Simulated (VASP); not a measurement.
Input of a VASP 6.6.1 run:

The input INCAR:

```
PREC = Accurate ; ENCUT = 520
EDIFF = 1E-6 ; ISMEAR = 0
SIGMA = 0.1 ; LREAL = False
LASPH = True ; NELM = 100
ALGO = Normal ; ISIF = 2
LWAVE = False ; LCHARG = False
GGA = PS ; NBANDS = 38
```

File KPOINTS:

```
Automatic mesh
0
Gamma
  8 8 4
```

The input POSCAR:

```
SrSnP
1.0
    4.3639527804      0.0000000000      0.0000000000
    0.0000000000      4.3639527804      0.0000000000
    0.0000000000      0.0000000000      8.9762427402
Sr Sn P
2 2 2
Direct
    0.0000000000      0.5000000000      0.6667124717
    0.5000000000      0.0000000000      0.3332875283
    0.5000000000      0.0000000000      0.9476410918
    0.0000000000      0.5000000000      0.0523589082
    0.0000000000      0.5000000000      0.3274705362
    0.5000000000      0.0000000000      0.6725294638
```

Potentials or basis: VASP PAW PBE potentials, release 64 (Sr_sv, Sn_d, P).

Launch:

```sh
$ cat potpaw_PBE.64/Sr_sv/POTCAR potpaw_PBE.64/Sn_d/POTCAR potpaw_PBE.64/P/POTCAR > POTCAR
$ mpirun -np 1 vasp_std > vasp.out
```

Question: Estimate the pressure.

Answer: -1.2 GPa.

Question: What does it give for the largest force?

Answer: 0.016 eV/Å.

Question: Predict the band gap on the k mesh.

Answer: Zero (bands 29 and 30 overlap by 2.96 eV).

Forces on the atoms (eV/Å):
```
Sr   0.000  0.000  0.010
Sr   0.000  0.000 -0.010
Sn   0.000  0.000 -0.007
Sn   0.000  0.000  0.007
P    0.000  0.000 -0.016
P    0.000  0.000  0.016
```

Caveat: the PAW data sets were made with another functional, which shifts forces and pressure a little; spin-orbit coupling is left out, which moves the levels of the heavy elements.

Time and hardware: the PBEsol single point behind this (6 atoms in its input) took 2.5 min of wall time on one MPI rank of Intel Xeon 6975P-C (Granite Rapids). The host was shared, so the time is rough.
